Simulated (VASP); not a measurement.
# ReOs (P-6m2) in VASP: notebook

The runs below take ReOs through single point, with PBEsol.

Everything below comes from runs of VASP 6.6.1. Logs are shortened: lines on timing, memory, paths and dates and some standing lists are left out, and cuts for length are marked.

### Step 1. The cell of the first run

Symmetry: P-6m2, No. 187, hexagonal system. Conventional cell: a = 2.757 Å, b = 2.757 Å, c = 4.382 Å, α = 90.00°, β = 90.00°, γ = 120.00°. Within 3.6 Å of Re (site symmetry -6m2) lie 6 Os at 2.71 Å and 6 Re at 2.76 Å. Os (site symmetry -6m2) has 6 Re at 2.71 Å and 6 Os at 2.76 Å within 3.6 Å.

### Step 2. Single point, PBEsol, collinear spin

File INCAR:

```
  ALGO = Normal
  EDIFF = 1E-6
  ENCUT = 520
  GGA = PS
  ISIF = 2
  ISMEAR = -1
  ISPIN = 2
  LASPH = T
  LCHARG = F
  LMAXMIX = 4
  LORBIT = 11
  LREAL = F
  LWAVE = F
  MAGMOM = 0.8 0.8
  NBANDS = 18
  NELM = 150
  NUPDOWN = 1.6
  PREC = Accurate
  SIGMA = 0.05
```

File KPOINTS:

```
k-points
0
Gamma
  14 14 8
```

File POSCAR:

```
ReOs
1.0
    2.7573303527      0.0000000000      0.0000000000
   -1.3786651764      2.3879181321      0.0000000000
    0.0000000000      0.0000000000      4.3824281800
Re Os
1 1
Direct
    0.6666666667      0.3333333333      0.5000000000
    0.0000000000      0.0000000000      0.0000000000
```

Potentials or basis: VASP PAW PBE potentials, release 64 (Re, Os).

Command:

```sh
$ cat potpaw_PBE.64/Re/POTCAR potpaw_PBE.64/Os/POTCAR > POTCAR
$ mpirun -np 1 vasp_std > vasp.out
```

OUTCAR:

```text
EDIFF = 1E-6
   ENCUT = 520
   GGA = PS
   ISIF = 2
   ISMEAR = -1
   ISPIN = 2
   LASPH = T
   LORBIT = 11
   LREAL = F
   NELM = 150
   NUPDOWN = 1.6
   PREC = Accurate

 ion  position               nearest neighbor table
   1  0.667  0.333  0.500-   2 2.71   2 2.71   2 2.71   2 2.71   2 2.71   2 2.71
   2  0.000  0.000  0.000-   1 2.71   1 2.71   1 2.71   1 2.71   1 2.71   1 2.71

  LATTYP: Found a hexagonal cell.
 ALAT       =     2.7573303527
 C/A-ratio  =     1.5893736402

  Lattice vectors:

 A1 = (   2.7573303527,   0.0000000000,   0.0000000000)
 A2 = (  -1.3786651764,   2.3879181321,   0.0000000000)
 A3 = (   0.0000000000,   0.0000000000,   4.3824281800)

Analysis of symmetry for initial positions (statically):
=====================================================================
 Subroutine PRICEL returns:
 Original cell was already a primitive cell.

 Routine SETGRP: Setting up the symmetry group for a
 hexagonal supercell.

 Subroutine GETGRP returns: Found 12 space group operations
 (whereof 12 operations were pure point group operations)
 out of a pool of 24 trial point group operations.

The static configuration has the point symmetry D_3h.

Analysis of symmetry for dynamics (positions and initial velocities):
=====================================================================
 Subroutine PRICEL returns:
 Original cell was already a primitive cell.

 Routine SETGRP: Setting up the symmetry group for a
 hexagonal supercell.

 Subroutine GETGRP returns: Found 12 space group operations
 (whereof 12 operations were pure point group operations)
 out of a pool of 24 trial point group operations.

The dynamic configuration has the point symmetry D_3h.

Analysis of structural, dynamic, and magnetic symmetry:
=====================================================================
 Subroutine PRICEL returns:
 Original cell was already a primitive cell.

 Routine SETGRP: Setting up the symmetry group for a
 hexagonal supercell.

 Subroutine GETGRP returns: Found 12 space group operations
 (whereof 12 operations were pure point group operations)
 out of a pool of 24 trial point group operations.

The overall configuration has the point symmetry D_3h.

 Subroutine INISYM returns: Found 12 space group operations
 (whereof 12 operations are pure point group operations),
 and found     1 'primitive' translations

----------------------------------------------------------------------------------------

                                     Primitive cell

  volume of cell :      28.8551

  direct lattice vectors                    reciprocal lattice vectors
     2.757330353  0.000000000  0.000000000     0.362669638  0.209387413  0.000000000
    -1.378665176  2.387918132  0.000000000     0.000000000  0.418774826  0.000000000
     0.000000000  0.000000000  4.382428180     0.000000000  0.000000000  0.228184002

  length of vectors
     2.757330353  2.757330353  4.382428180     0.418774826  0.418774826  0.228184002

  position of ions in fractional coordinates (direct lattice)
     0.666666667  0.333333333  0.500000000
     0.000000000  0.000000000  0.000000000

  ion indices of the primitive-cell ions
   primitive index   ion index
                 1           1
                 2           2

----------------------------------------------------------------------------------------

 KPOINTS: k-points

Automatic generation of k-mesh.
 Grid dimensions read from file:
 generate k-points for:   14   14    8

 Generating k-lattice:

  Cartesian coordinates                     Fractional coordinates (reciprocal lattice)
     0.025904974  0.014956244  0.000000000     0.071428571  0.000000000  0.000000000
     0.000000000  0.029912488  0.000000000     0.000000000  0.071428571  0.000000000
     0.000000000  0.000000000  0.028523000     0.000000000  0.000000000  0.125000000

  Length of vectors
     0.029912488  0.029912488  0.028523000

  Shift w.r.t. Gamma in fractional coordinates (k-lattice)
     0.000000000  0.000000000  0.000000000

 Subroutine IBZKPT returns following result:
 ===========================================

 Found    120 irreducible k-points:

 Following reciprocal coordinates:
            Coordinates               Weight
  0.000000  0.000000  0.000000      1.000000
  0.071429  0.000000  0.000000      6.000000
  0.142857  0.000000  0.000000      6.000000
  0.214286  0.000000  0.000000      6.000000
  0.285714  0.000000  0.000000      6.000000
  0.357143  0.000000  0.000000      6.000000
[... 16 lines left out ...]
  0.285714  0.285714  0.000000      6.000000
  0.357143  0.285714  0.000000      6.000000
 [... further k-points ...]
   k-points           NKPTS =    120   k-points in BZ     NKDIM =    120   number of bands    NBANDS=     18
   number of dos      NEDOS =    301   number of ions     NIONS =      2
   total plane-waves  NPLWV =  20736
   dimension x,y,z NGX =    24 NGY =   24 NGZ =   36
   dimension x,y,z NGXF=    48 NGYF=   48 NGZF=   72
   ions per type =               1   1
   NGX,Y,Z   is equivalent  to a cutoff of  14.47, 14.47, 13.66 a.u.
   NGXF,Y,Z  is equivalent  to a cutoff of  28.94, 28.94, 27.31 a.u.
 SYSTEM =  unknown system
   PREC   = accura    normal or accurate (medium, high low for compatibility)
   ISTART =      0    job   : 0-new  1-cont  2-samecut
   ICHARG =      2    charge: 1-file 2-atom 10-const
   ISPIN  =      2    spin polarized calculation?
   LNONCOLLINEAR =      F non collinear calculations
   LSORBIT =      F    spin-orbit coupling
   LASPH  =      T    aspherical Exc in radial PAW
   ENCUT  =  520.0 eV  38.22 Ry    6.18 a.u.   5.13  5.13  8.15*2*pi/ulx,y,z
   NELM   =    150;   NELMIN=  2; NELMDL= -5     # of ELM steps
   EDIFF  = 0.1E-05   stopping-criterion for ELM
   LREAL  =      F    real-space projection
   EDIFFG = 0.1E-04   stopping-criterion for IOM
   NSW    =      0    number of steps for IOM
   IBRION =     -1    ionic relax: 0-MD 1-quasi-New 2-CG
   NFREE  =      0    steps in history (QN), initial steepest desc. (CG)
   ISIF   =      2    stress and relaxation
   ISYM   =      2    0-nonsym 1-usesym 2-fastsym
   POTIM  = 0.5000    time-step for ionic-motion
   TEBEG  =    0.0;   TEEND  =   0.0 temperature during run
   PSTRESS=    0.0 pullay stress
   NELECT =      15.0000    total number of electrons
   NUPDOWN=       1.6000    fix difference up-down
   EMIN   =  10.00;   EMAX   =-10.00  energy-range for DOS
   EFERMI =   0.00;   METHOD = LEGACY
   ISMEAR =    -1;   SIGMA  =   0.05  broadening in eV -4-tet -1-fermi 0-gaus
   EFERMI_NEDOS =   21; number of points for ismear=-14 and -15
   IALGO  =     38    algorithm
   IMIX   =      4    mixing-type and parameters
     AMIX     =   0.40;   BMIX     =  1.00
     AMIX_MAG =   1.60;   BMIX_MAG =  1.00
  volume/ion in A,a.u.               =      14.43        97.36
  Fermi-wavevector in a.u.,A,eV,Ry     =   1.316328  2.487500 23.575091  1.732720
  Thomas-Fermi vector in A             =   2.446448
   LORBIT       =     11    0 simple, 1 ext, 2 COOP (PROOUT), +10 PAW based schemes
   GGA     = PS    functional components
   LHFCALC =     F    Hartree Fock is set to
   AEXX    =    0.0000 exact exchange contribution
   IVDW    =     0    specifies the selected vdW correction
   LEPSILON=     F    determine dielectric tensor
   LRPA    =     F    only Hartree local field effects (RPA)
 spin polarized calculation
  energy-cutoff  :      520.00
  volume of cell :       28.86
 maximum number of plane-waves:       808
 NGX is ok and might be reduce to    24
   NGX = 11   NGY = 11   NGZ = 17

 number of electron      15.0000000 magnetization       1.6000000

 Free energy of the ion-electron system (eV)
  ---------------------------------------------------
  ext. energy  EPLUGINS =         0.00000000
  ---------------------------------------------------
  free energy    TOTEN  =       -24.99607300 eV

  energy without entropy =      -24.98048363  energy(sigma->0) =      -24.98827831

 E-fermi :   7.6310     XC(G=0): -13.9392

 val. band max:        9.4544616728   @ k =   0.3571   0.2143   0.2500
 cond. band min:       7.6348337437   @ k =   0.4286   0.0000   0.3750
 fundamental gap:     -1.8196279291
 Fermi energy:         9.4659067245

 spin component 1

 k-point     1 :       0.0000    0.0000    0.0000
  band No.  band energies     occupation
      1      -2.1613      1.00000
      2       1.0452      1.00000
      3       5.7009      1.00000
      4       5.7009      1.00000
      5       6.1087      1.00000
      6       6.9266      1.00000
[... 10 lines left out ...]
     17      30.7358      0.00000
     18      31.0593      0.00000
[... 463 lines left out ...]
 k-point    24 :       0.3571    0.2857    0.0000
  band No.  band energies     occupation
      1       2.3710      1.00000
      2       3.2842      1.00000
      3       3.5052      1.00000
      4       4.2749      1.00000
      5       5.1877      1.00000
      6       5.8074      1.00000
[... 10 lines left out ...]
     17      24.6382      0.00000
     18      24.6566      0.00000

 [... further k-points ...]

 spin component 2

 k-point     1 :       0.0000    0.0000    0.0000
  band No.  band energies     occupation
      1      -1.7912      1.00000
      2       1.4816      1.00000
      3       6.1956      1.00000
      4       6.1956      1.00000
      5       6.5867      1.00000
      6       7.4722      0.95990
[... 10 lines left out ...]
     17      31.1739      0.00000
     18      31.2732      0.00000
[... 463 lines left out ...]
 k-point    24 :       0.3571    0.2857    0.0000
  band No.  band energies     occupation
      1       2.8159      1.00000
      2       3.6901      1.00000
      3       3.9295      1.00000
      4       4.6999      1.00000
      5       5.6214      1.00000
      6       6.2880      1.00000
[... 10 lines left out ...]
     17      25.0126      0.00000
     18      25.0930      0.00000

 [... further k-points ...]

------------------------ aborting loop because EDIFF is reached ----------------------------------------

  FORCE on cell =-STRESS in cart. coord.  units (eV):
  Direction    XX          YY          ZZ          XY          YZ          ZX
  --------------------------------------------------------------------------------------
  -------------------------------------------------------------------------------------
  Total       -0.0019055     -0.0019055      0.2667673      0.0000000      0.0000000      0.0000000
  in kB       -0.1058052     -0.1058052     14.8122183      0.0000000      0.0000000      0.0000000
  external PRESSURE =       4.8668693 kB  Pullay stress =       0.0000000 kB

 VOLUME and BASIS-vectors are now :
 -----------------------------------------------------------------------------
  energy-cutoff  :      520.00
  volume of cell :       28.86
      direct lattice vectors                 reciprocal lattice vectors
     2.757330353  0.000000000  0.000000000     0.362669638  0.209387413  0.000000000
    -1.378665176  2.387918132  0.000000000     0.000000000  0.418774826  0.000000000
     0.000000000  0.000000000  4.382428180     0.000000000  0.000000000  0.228184002

 POSITION                                       TOTAL-FORCE (eV/Angst)
 -----------------------------------------------------------------------------------
      1.37867      0.79597      2.19121        -0.000000      0.000000      0.000000
      0.00000      0.00000      0.00000         0.000000     -0.000000      0.000000
 -----------------------------------------------------------------------------------
    total drift:                               -0.000000      0.000000      0.000000

  FREE ENERGIE OF THE ION-ELECTRON SYSTEM (eV)
  ---------------------------------------------------
  free  energy   TOTEN  =       -24.9960729999 eV

  energy  without entropy=      -24.9804836292  energy(sigma->0) =      -24.98827831

 total charge

# of ion       s       p       d       tot
------------------------------------------
    1        0.618   0.669   4.874   6.161
    2        0.663   0.754   6.034   7.451
--------------------------------------------------
tot          1.281   1.423  10.908  13.612

 magnetization (x)

# of ion       s       p       d       tot
------------------------------------------
    1        0.011   0.076   0.723   0.810
    2        0.005   0.065   0.648   0.717
--------------------------------------------------
tot          0.016   0.141   1.371   1.527
```

Run time: 4.7 min. Hardware: 1 thread of Oxide Virtual Turin-like, shared host; peak memory 0.21 GiB.

What came out:

* Free energy: -24.9961 eV
* Pressure: 0.5 GPa
* Net moment: 1.60 μB per cell
* Site moments: Re +0.81; Os +0.72 μB
* Valence electrons inside the program's atomic spheres: Re 6.16; Os 7.45

Stress tensor (GPa, compression positive):
```
-0.01  0.00  0.00
 0.00 -0.01  0.00
 0.00  0.00  1.48
```

Caveat: the PAW data sets were made with another functional, which shifts forces and pressure a little; spin-orbit coupling is left out, which moves the levels of the heavy elements; the total moment is fixed, so each spin has its own Fermi level and the state may be an excited one.

### Step 3. Single point, PBEsol, collinear spin

File INCAR:

```
SYSTEM = ReOs
PREC = Accurate
ENCUT = 520
EDIFF = 1E-7
ISMEAR = -1
SIGMA = 0.05
LREAL = .False.
LASPH = .True.
NELM = 150
ALGO = Normal
ISIF = 2
LWAVE = .False.
LCHARG = .False.
ISPIN = 2
MAGMOM = 1.2 1.2
LORBIT = 11
NUPDOWN = 2.4
LMAXMIX = 4
GGA = PS
NBANDS = 18
```

File KPOINTS:

```
regular mesh
0
Gamma
  14 14 8
  0 0 0
```

POSCAR is that of step 2.

Potentials or basis: VASP PAW PBE potentials, release 64 (Re, Os).

Command:

```sh
$ cat potpaw_PBE.64/Re/POTCAR potpaw_PBE.64/Os/POTCAR > POTCAR
$ mpirun -np 1 vasp_std > vasp.out
```

Wall time 5 min (1 thread of Oxide Virtual Turin-like, shared host); peak memory 0.21 GiB.

The run converged. Its results:

```
Free energy                                           : -24.1012 eV
Pressure                                              : 9.1 GPa
Net moment                                            : 2.40 μB per cell
Site moments                                          : Re +1.18; Os +1.12 μB
Valence electrons inside the program's atomic spheres : Re 6.17; Os 7.45
```

Stress tensor (GPa, compression positive):
```
 7.82  0.00  0.00
 0.00  7.82  0.00
 0.00  0.00 11.69
```

Caveat: the cell stands under pressure; the PAW data sets were made with another functional, which shifts forces and pressure a little; spin-orbit coupling is left out, which moves the levels of the heavy elements; the total moment is fixed, so each spin has its own Fermi level and the state may be an excited one.

### Step 4. Single point, PBEsol, collinear spin

File INCAR:

```
ALGO = Normal
EDIFF = 1E-7
ENCUT = 520
GGA = PS
ISIF = 2
ISMEAR = -1
ISPIN = 2
LASPH = True
LCHARG = False
LMAXMIX = 4
LORBIT = 11
LREAL = False
LWAVE = False
MAGMOM = 1.2 1.2
NBANDS = 18
NELM = 150
NUPDOWN = 2.4
PREC = Accurate
SIGMA = 0.05
```

File KPOINTS:

```
k-points
0
Gamma
  14 14 8
```

POSCAR is that of step 3.

Command:

```sh
$ cat potpaw_PBE.64/Re/POTCAR potpaw_PBE.64/Os/POTCAR > POTCAR
$ mpirun -np 1 vasp_std > vasp.out
```

It took 4.4 min on 1 thread of Oxide Virtual Turin-like, shared host; peak memory 0.22 GiB.

It converged, with:

```
Free energy                                           : -24.1012 eV
Pressure                                              : 9.1 GPa
Net moment                                            : 2.40 μB per cell
Site moments                                          : Re +1.18; Os +1.12 μB
Valence electrons inside the program's atomic spheres : Re 6.17; Os 7.45
```

Stress tensor (GPa, compression positive):
```
 7.82  0.00  0.00
 0.00  7.82  0.00
 0.00  0.00 11.69
```

Caveat: the cell stands under pressure; the PAW data sets were made with another functional, which shifts forces and pressure a little; spin-orbit coupling is left out, which moves the levels of the heavy elements; the total moment is fixed, so each spin has its own Fermi level and the state may be an excited one.
